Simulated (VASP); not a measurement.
# Ca3W in VASP: single point with PBEsol

Aim: the single point of Ca3W with PBEsol.

Program: VASP 6.6.1. These are calculated values, not measurements. Logs are shortened: lines on timing, memory, paths and dates and some standing lists are left out, and cuts for length are marked.

### 1 The cell of the first run

The cell holds a slab with vacuum, 4 atoms: a = 3.857 Å, b = 3.857 Å, c = 24.455 Å, α = 90.00°, β = 90.00°, γ = 90.00°.

### 2 Single point, PBEsol, collinear spin

Input file INCAR:

```
SYSTEM = Ca3W
PREC = Accurate ; ENCUT = 520
EDIFF = 1E-6 ; ISMEAR = 0
SIGMA = 0.1 ; LREAL = .False.
LASPH = .True. ; NELM = 150
ALGO = Normal ; ISIF = 2
LWAVE = .False. ; LCHARG = .False.
ISPIN = 2 ; MAGMOM = 0 0 0 4
LORBIT = 11 ; LMAXMIX = 4
LDIPOL = .True. ; IDIPOL = 3
DIPOL = 0.5 0.5 0.518 ; GGA = PS
NBANDS = 34
```

Input file KPOINTS:

```
Automatic mesh
0
Gamma
  8 8 1
  0 0 0
```

Input file POSCAR:

```
Ca3W
1.0
    3.8570176995      0.0000000000      0.0000000000
    0.0000000000      3.8570176995      0.0000000000
    0.0000000000      0.0000000000     24.4546467410
Ca W
3 1
Direct
    0.5000000000      0.5000000000      0.3475822035
    0.0000000000      0.0000000000      0.4569110944
    0.5000000000      0.5000000000      0.5737385430
    0.5000000000      0.5000000000      0.6943712950
```

Potentials or basis: VASP PAW PBE potentials, release 64 (Ca_sv, W_sv).

Launch:

```console
cat potpaw_PBE.64/Ca_sv/POTCAR potpaw_PBE.64/W_sv/POTCAR > POTCAR
mpirun -np 1 vasp_std > vasp.out
```

OUTCAR:

```text
SYSTEM = Ca3W
   PREC = Accurate
   ENCUT = 520
   EDIFF = 1E-6
   ISMEAR = 0
   LREAL = .False.
   LASPH = .True.
   NELM = 150
   ISIF = 2
   ISPIN = 2
   LORBIT = 11
   GGA = PS

 ion  position               nearest neighbor table
   1  0.500  0.500  0.348-
   2  0.000  0.000  0.457-
   3  0.500  0.500  0.574-   4 2.95
   4  0.500  0.500  0.694-   3 2.95

  LATTYP: Found a simple tetragonal cell.
 ALAT       =     3.8570176995
 C/A-ratio  =     6.3402993313

  Lattice vectors:

 A1 = (   3.8570176995,   0.0000000000,   0.0000000000)
 A2 = (   0.0000000000,   3.8570176995,   0.0000000000)
 A3 = (   0.0000000000,   0.0000000000,  24.4546467410)

Analysis of symmetry for initial positions (statically):
=====================================================================
 Subroutine PRICEL returns:
 Original cell was already a primitive cell.

 Routine SETGRP: Setting up the symmetry group for a
 simple tetragonal supercell.

 Subroutine GETGRP returns: Found  8 space group operations
 (whereof  8 operations were pure point group operations)
 out of a pool of 16 trial point group operations.

The static configuration has the point symmetry C_4v.

Analysis of symmetry for dynamics (positions and initial velocities):
=====================================================================
 Subroutine PRICEL returns:
 Original cell was already a primitive cell.

 Routine SETGRP: Setting up the symmetry group for a
 simple tetragonal supercell.

 Subroutine GETGRP returns: Found  8 space group operations
 (whereof  8 operations were pure point group operations)
 out of a pool of 16 trial point group operations.

The dynamic configuration has the point symmetry C_4v.

Analysis of structural, dynamic, and magnetic symmetry:
=====================================================================
 Subroutine PRICEL returns:
 Original cell was already a primitive cell.

 Routine SETGRP: Setting up the symmetry group for a
 simple tetragonal supercell.

 Subroutine GETGRP returns: Found  8 space group operations
 (whereof  8 operations were pure point group operations)
 out of a pool of 16 trial point group operations.

The overall configuration has the point symmetry C_4v.

 Subroutine INISYM returns: Found  8 space group operations
 (whereof  8 operations are pure point group operations),
 and found     1 'primitive' translations

----------------------------------------------------------------------------------------

                                     Primitive cell

  volume of cell :     363.8016

  direct lattice vectors                    reciprocal lattice vectors
     3.857017700  0.000000000  0.000000000     0.259267672  0.000000000  0.000000000
     0.000000000  3.857017700  0.000000000     0.000000000  0.259267672  0.000000000
     0.000000000  0.000000000 24.454646741     0.000000000  0.000000000  0.040892024

  length of vectors
     3.857017700  3.857017700 24.454646741     0.259267672  0.259267672  0.040892024

  position of ions in fractional coordinates (direct lattice)
     0.500000000  0.500000000  0.347582203
     0.000000000  0.000000000  0.456911094
     0.500000000  0.500000000  0.573738543
     0.500000000  0.500000000  0.694371295

  ion indices of the primitive-cell ions
   primitive index   ion index
                 1           1
                 2           2
                 3           3
                 4           4

----------------------------------------------------------------------------------------

 KPOINTS: Automatic mesh

Automatic generation of k-mesh.
 Grid dimensions read from file:
 generate k-points for:    8    8    1

 Generating k-lattice:

  Cartesian coordinates                     Fractional coordinates (reciprocal lattice)
     0.032408459  0.000000000  0.000000000     0.125000000  0.000000000  0.000000000
     0.000000000  0.032408459  0.000000000     0.000000000  0.125000000  0.000000000
     0.000000000  0.000000000  0.040892024     0.000000000  0.000000000  1.000000000

  Length of vectors
     0.032408459  0.032408459  0.040892024

  Shift w.r.t. Gamma in fractional coordinates (k-lattice)
     0.000000000  0.000000000  0.000000000

 Subroutine IBZKPT returns following result:
 ===========================================

 Found     15 irreducible k-points:

 Following reciprocal coordinates:
            Coordinates               Weight
  0.000000  0.000000  0.000000      1.000000
  0.125000  0.000000  0.000000      4.000000
  0.250000  0.000000  0.000000      4.000000
  0.375000  0.000000  0.000000      4.000000
  0.500000  0.000000  0.000000      2.000000
  0.125000  0.125000  0.000000      4.000000
  0.250000  0.125000  0.000000      8.000000
  0.375000  0.125000  0.000000      8.000000
  0.500000  0.125000  0.000000      4.000000
  0.250000  0.250000  0.000000      4.000000
  0.375000  0.250000  0.000000      8.000000
  0.500000  0.250000  0.000000      4.000000
  0.375000  0.375000  0.000000      4.000000
  0.500000  0.375000  0.000000      4.000000
  0.500000  0.500000  0.000000      1.000000
   k-points           NKPTS =     15   k-points in BZ     NKDIM =     15   number of bands    NBANDS=     34
   number of dos      NEDOS =    301   number of ions     NIONS =      4
   total plane-waves  NPLWV = 172800
   dimension x,y,z NGX =    30 NGY =   30 NGZ =  192
   dimension x,y,z NGXF=    60 NGYF=   60 NGZF=  384
   ions per type =               3   1
   NGX,Y,Z   is equivalent  to a cutoff of  12.93, 12.93, 13.05 a.u.
   NGXF,Y,Z  is equivalent  to a cutoff of  25.86, 25.86, 26.10 a.u.
 SYSTEM =  Ca3W
   PREC   = accura    normal or accurate (medium, high low for compatibility)
   ISTART =      0    job   : 0-new  1-cont  2-samecut
   ICHARG =      2    charge: 1-file 2-atom 10-const
   ISPIN  =      2    spin polarized calculation?
   LNONCOLLINEAR =      F non collinear calculations
   LSORBIT =      F    spin-orbit coupling
   LASPH  =      T    aspherical Exc in radial PAW
   ENCUT  =  520.0 eV  38.22 Ry    6.18 a.u.   7.17  7.17 45.47*2*pi/ulx,y,z
   NELM   =    150;   NELMIN=  2; NELMDL= -5     # of ELM steps
   EDIFF  = 0.1E-05   stopping-criterion for ELM
   LREAL  =      F    real-space projection
   EDIFFG = 0.1E-04   stopping-criterion for IOM
   NSW    =      0    number of steps for IOM
   IBRION =     -1    ionic relax: 0-MD 1-quasi-New 2-CG
   NFREE  =      0    steps in history (QN), initial steepest desc. (CG)
   ISIF   =      2    stress and relaxation
   ISYM   =      2    0-nonsym 1-usesym 2-fastsym
   POTIM  = 0.5000    time-step for ionic-motion
   TEBEG  =    0.0;   TEEND  =   0.0 temperature during run
   PSTRESS=    0.0 pullay stress
   NELECT =      44.0000    total number of electrons
   NUPDOWN=      -1.0000    fix difference up-down
   EMIN   =  10.00;   EMAX   =-10.00  energy-range for DOS
   EFERMI =   0.00;   METHOD = LEGACY
   ISMEAR =     0;   SIGMA  =   0.10  broadening in eV -4-tet -1-fermi 0-gaus
   EFERMI_NEDOS =   21; number of points for ismear=-14 and -15
   IALGO  =     38    algorithm
   IMIX   =      4    mixing-type and parameters
     AMIX     =   0.40;   BMIX     =  1.00
     AMIX_MAG =   1.60;   BMIX_MAG =  1.00
  volume/ion in A,a.u.               =      90.95       613.76
  Fermi-wavevector in a.u.,A,eV,Ry     =   0.809601  1.529923  8.917982  0.655453
  Thomas-Fermi vector in A             =   1.918622
   LORBIT       =     11    0 simple, 1 ext, 2 COOP (PROOUT), +10 PAW based schemes
   GGA     = PS    functional components
   LHFCALC =     F    Hartree Fock is set to
   AEXX    =    0.0000 exact exchange contribution
   IVDW    =     0    specifies the selected vdW correction
   LEPSILON=     F    determine dielectric tensor
   LRPA    =     F    only Hartree local field effects (RPA)
 spin polarized calculation
 Gauss-broadening in eV      SIGMA  =   0.10
  energy-cutoff  :      520.00
  volume of cell :      363.80
 maximum number of plane-waves:      9836
 NGX is ok and might be reduce to    30
   NGX = 15   NGY = 15   NGZ = 91

 dipolmoment           0.000000      0.000000     -0.016220 electrons x Angstroem

 number of electron      44.0000010 magnetization       4.7040643

 dipolmoment           0.000000      0.000000      0.100095 electrons x Angstroem

 Free energy of the ion-electron system (eV)
  ---------------------------------------------------
  ext. energy  EPLUGINS =         0.00000000
  ---------------------------------------------------
  free energy    TOTEN  =       -12.17164971 eV

  energy without entropy =      -12.15086259  energy(sigma->0) =      -12.16125615

 E-fermi :  -0.9183     XC(G=0):  -4.2841

 val. band max:       -0.9604214774   @ k =   0.1250   0.0000   0.0000
 cond. band min:      -0.8870135559   @ k =   0.3750   0.3750   0.0000
 fundamental gap:      0.0734079215
 Fermi energy:        -0.9182614239

 spin component 1

 k-point     1 :       0.0000    0.0000    0.0000
  band No.  band energies     occupation
      1     -75.4156      1.00000
      2     -43.2372      1.00000
      3     -42.6279      1.00000
      4     -42.5780      1.00000
      5     -39.8598      1.00000
      6     -39.7899      1.00000
[... 26 lines left out ...]
     33       1.5440      0.00000
     34       1.9769      0.00000

 k-point     2 :       0.1250    0.0000    0.0000
  band No.  band energies     occupation
      1     -75.4155      1.00000
      2     -43.2364      1.00000
      3     -42.6270      1.00000
      4     -42.5772      1.00000
      5     -39.8596      1.00000
      6     -39.7928      1.00000
[... 26 lines left out ...]
     33       1.5682      0.00000
     34       1.8138      0.00000
[... 442 lines left out ...]
     33       1.6009      0.00000
     34       1.6596      0.00000

 k-point    15 :       0.5000    0.5000    0.0000
  band No.  band energies     occupation
      1     -75.4149      1.00000
      2     -43.2264      1.00000
      3     -42.6165      1.00000
      4     -42.5673      1.00000
      5     -39.8568      1.00000
      6     -39.8079      1.00000
[... 26 lines left out ...]
     33       1.0815      0.00000
     34       1.5945      0.00000
 Fermi energy:        -0.9182614239

 spin component 2

 k-point     1 :       0.0000    0.0000    0.0000
  band No.  band energies     occupation
      1     -73.9520      1.00000
      2     -43.2397      1.00000
      3     -42.5809      1.00000
      4     -42.5593      1.00000
      5     -37.8566      1.00000
      6     -37.8209      1.00000
[... 26 lines left out ...]
     33       1.8607      0.00000
     34       1.9408      0.00000

 k-point     2 :       0.1250    0.0000    0.0000
  band No.  band energies     occupation
      1     -73.9519      1.00000
      2     -43.2388      1.00000
      3     -42.5800      1.00000
      4     -42.5586      1.00000
      5     -37.8563      1.00000
      6     -37.8237      1.00000
[... 26 lines left out ...]
     33       1.7442      0.00000
     34       2.0070      0.00000
[... 442 lines left out ...]
     33       2.3200      0.00000
     34       2.6373      0.00000

 k-point    15 :       0.5000    0.5000    0.0000
  band No.  band energies     occupation
      1     -73.9514      1.00000
      2     -43.2288      1.00000
      3     -42.5690      1.00000
      4     -42.5491      1.00000
      5     -37.8537      1.00000
      6     -37.8381      1.00000
[... 26 lines left out ...]
     33       2.2131      0.00000
     34       2.6564      0.00000

------------------------ aborting loop because EDIFF is reached ----------------------------------------

 vacuum level on the upper side and lower side of the slab       (xc-potential included)         0.622        -0.628

  FORCE on cell =-STRESS in cart. coord.  units (eV):
  Direction    XX          YY          ZZ          XY          YZ          ZX
  --------------------------------------------------------------------------------------
  -------------------------------------------------------------------------------------
  Total       -3.5108629     -3.5108629      0.0274472      0.0000000      0.0000000      0.0000000
  in kB      -15.4617911    -15.4617911      0.1208772      0.0000000      0.0000000      0.0000000
  external PRESSURE =     -10.2675683 kB  Pullay stress =       0.0000000 kB

 VOLUME and BASIS-vectors are now :
 -----------------------------------------------------------------------------
  energy-cutoff  :      520.00
  volume of cell :      363.80
      direct lattice vectors                 reciprocal lattice vectors
     3.857017700  0.000000000  0.000000000     0.259267672  0.000000000  0.000000000
     0.000000000  3.857017700  0.000000000     0.000000000  0.259267672  0.000000000
     0.000000000  0.000000000 24.454646741     0.000000000  0.000000000  0.040892024

 POSITION                                       TOTAL-FORCE (eV/Angst)
 -----------------------------------------------------------------------------------
      1.92851      1.92851      8.50000         0.000000     -0.000000     -0.013216
      0.00000      0.00000     11.17360        -0.000000     -0.000000      0.012902
      1.92851      1.92851     14.03057         0.000000      0.000000     -0.008172
      1.92851      1.92851     16.98060         0.000000     -0.000000      0.008485
 -----------------------------------------------------------------------------------
    total drift:                                0.000000      0.000000      0.000016

  FREE ENERGIE OF THE ION-ELECTRON SYSTEM (eV)
  ---------------------------------------------------
  free  energy   TOTEN  =       -12.1716497061 eV

  energy  without entropy=      -12.1508625941  energy(sigma->0) =      -12.16125615

 vacuum level on the upper side and lower side of the slab         3.307         2.100

 total charge

# of ion       s       p       d       tot
------------------------------------------
    1        2.096   5.824   0.146   8.066
    2        2.084   5.832   0.169   8.084
    3        2.085   5.828   0.191   8.104
    4        2.408   5.981   3.270  11.659
--------------------------------------------------
tot          8.673  23.464   3.776  35.913

 magnetization (x)

# of ion       s       p       d       tot
------------------------------------------
    1       -0.000  -0.001  -0.001  -0.002
    2        0.000  -0.001  -0.001  -0.002
    3        0.001   0.007   0.074   0.082
    4        0.104   0.031   3.136   3.271
--------------------------------------------------
tot          0.105   0.036   3.207   3.348
```

Run time: 24 min. Hardware: 1 thread of Intel Xeon Platinum 8259CL at 2.50GHz (Skylake/Cascade Lake), shared host; peak memory 0.74 GiB.

Results:

```yaml
Free_energy: -12.1716 eV
Largest_force: 0.013 eV/Å
Net_moment: 4.70 μB per cell
Site_moments: Ca -0.00, +0.08 (each value once); W +3.27 μB
Valence_electrons_inside_the_program's_atomic_spheres: Ca 8.07, 8.08, 8.10; W 11.66
```

Forces in eV/Å, atoms in the order of the input:
```
Ca   0.000  0.000 -0.013
Ca   0.000  0.000  0.013
Ca   0.000  0.000 -0.008
W    0.000  0.000  0.008
```

Caveat: the PAW data sets were made with another functional, which shifts forces and pressure a little; spin-orbit coupling is left out, which moves the levels of the heavy elements.
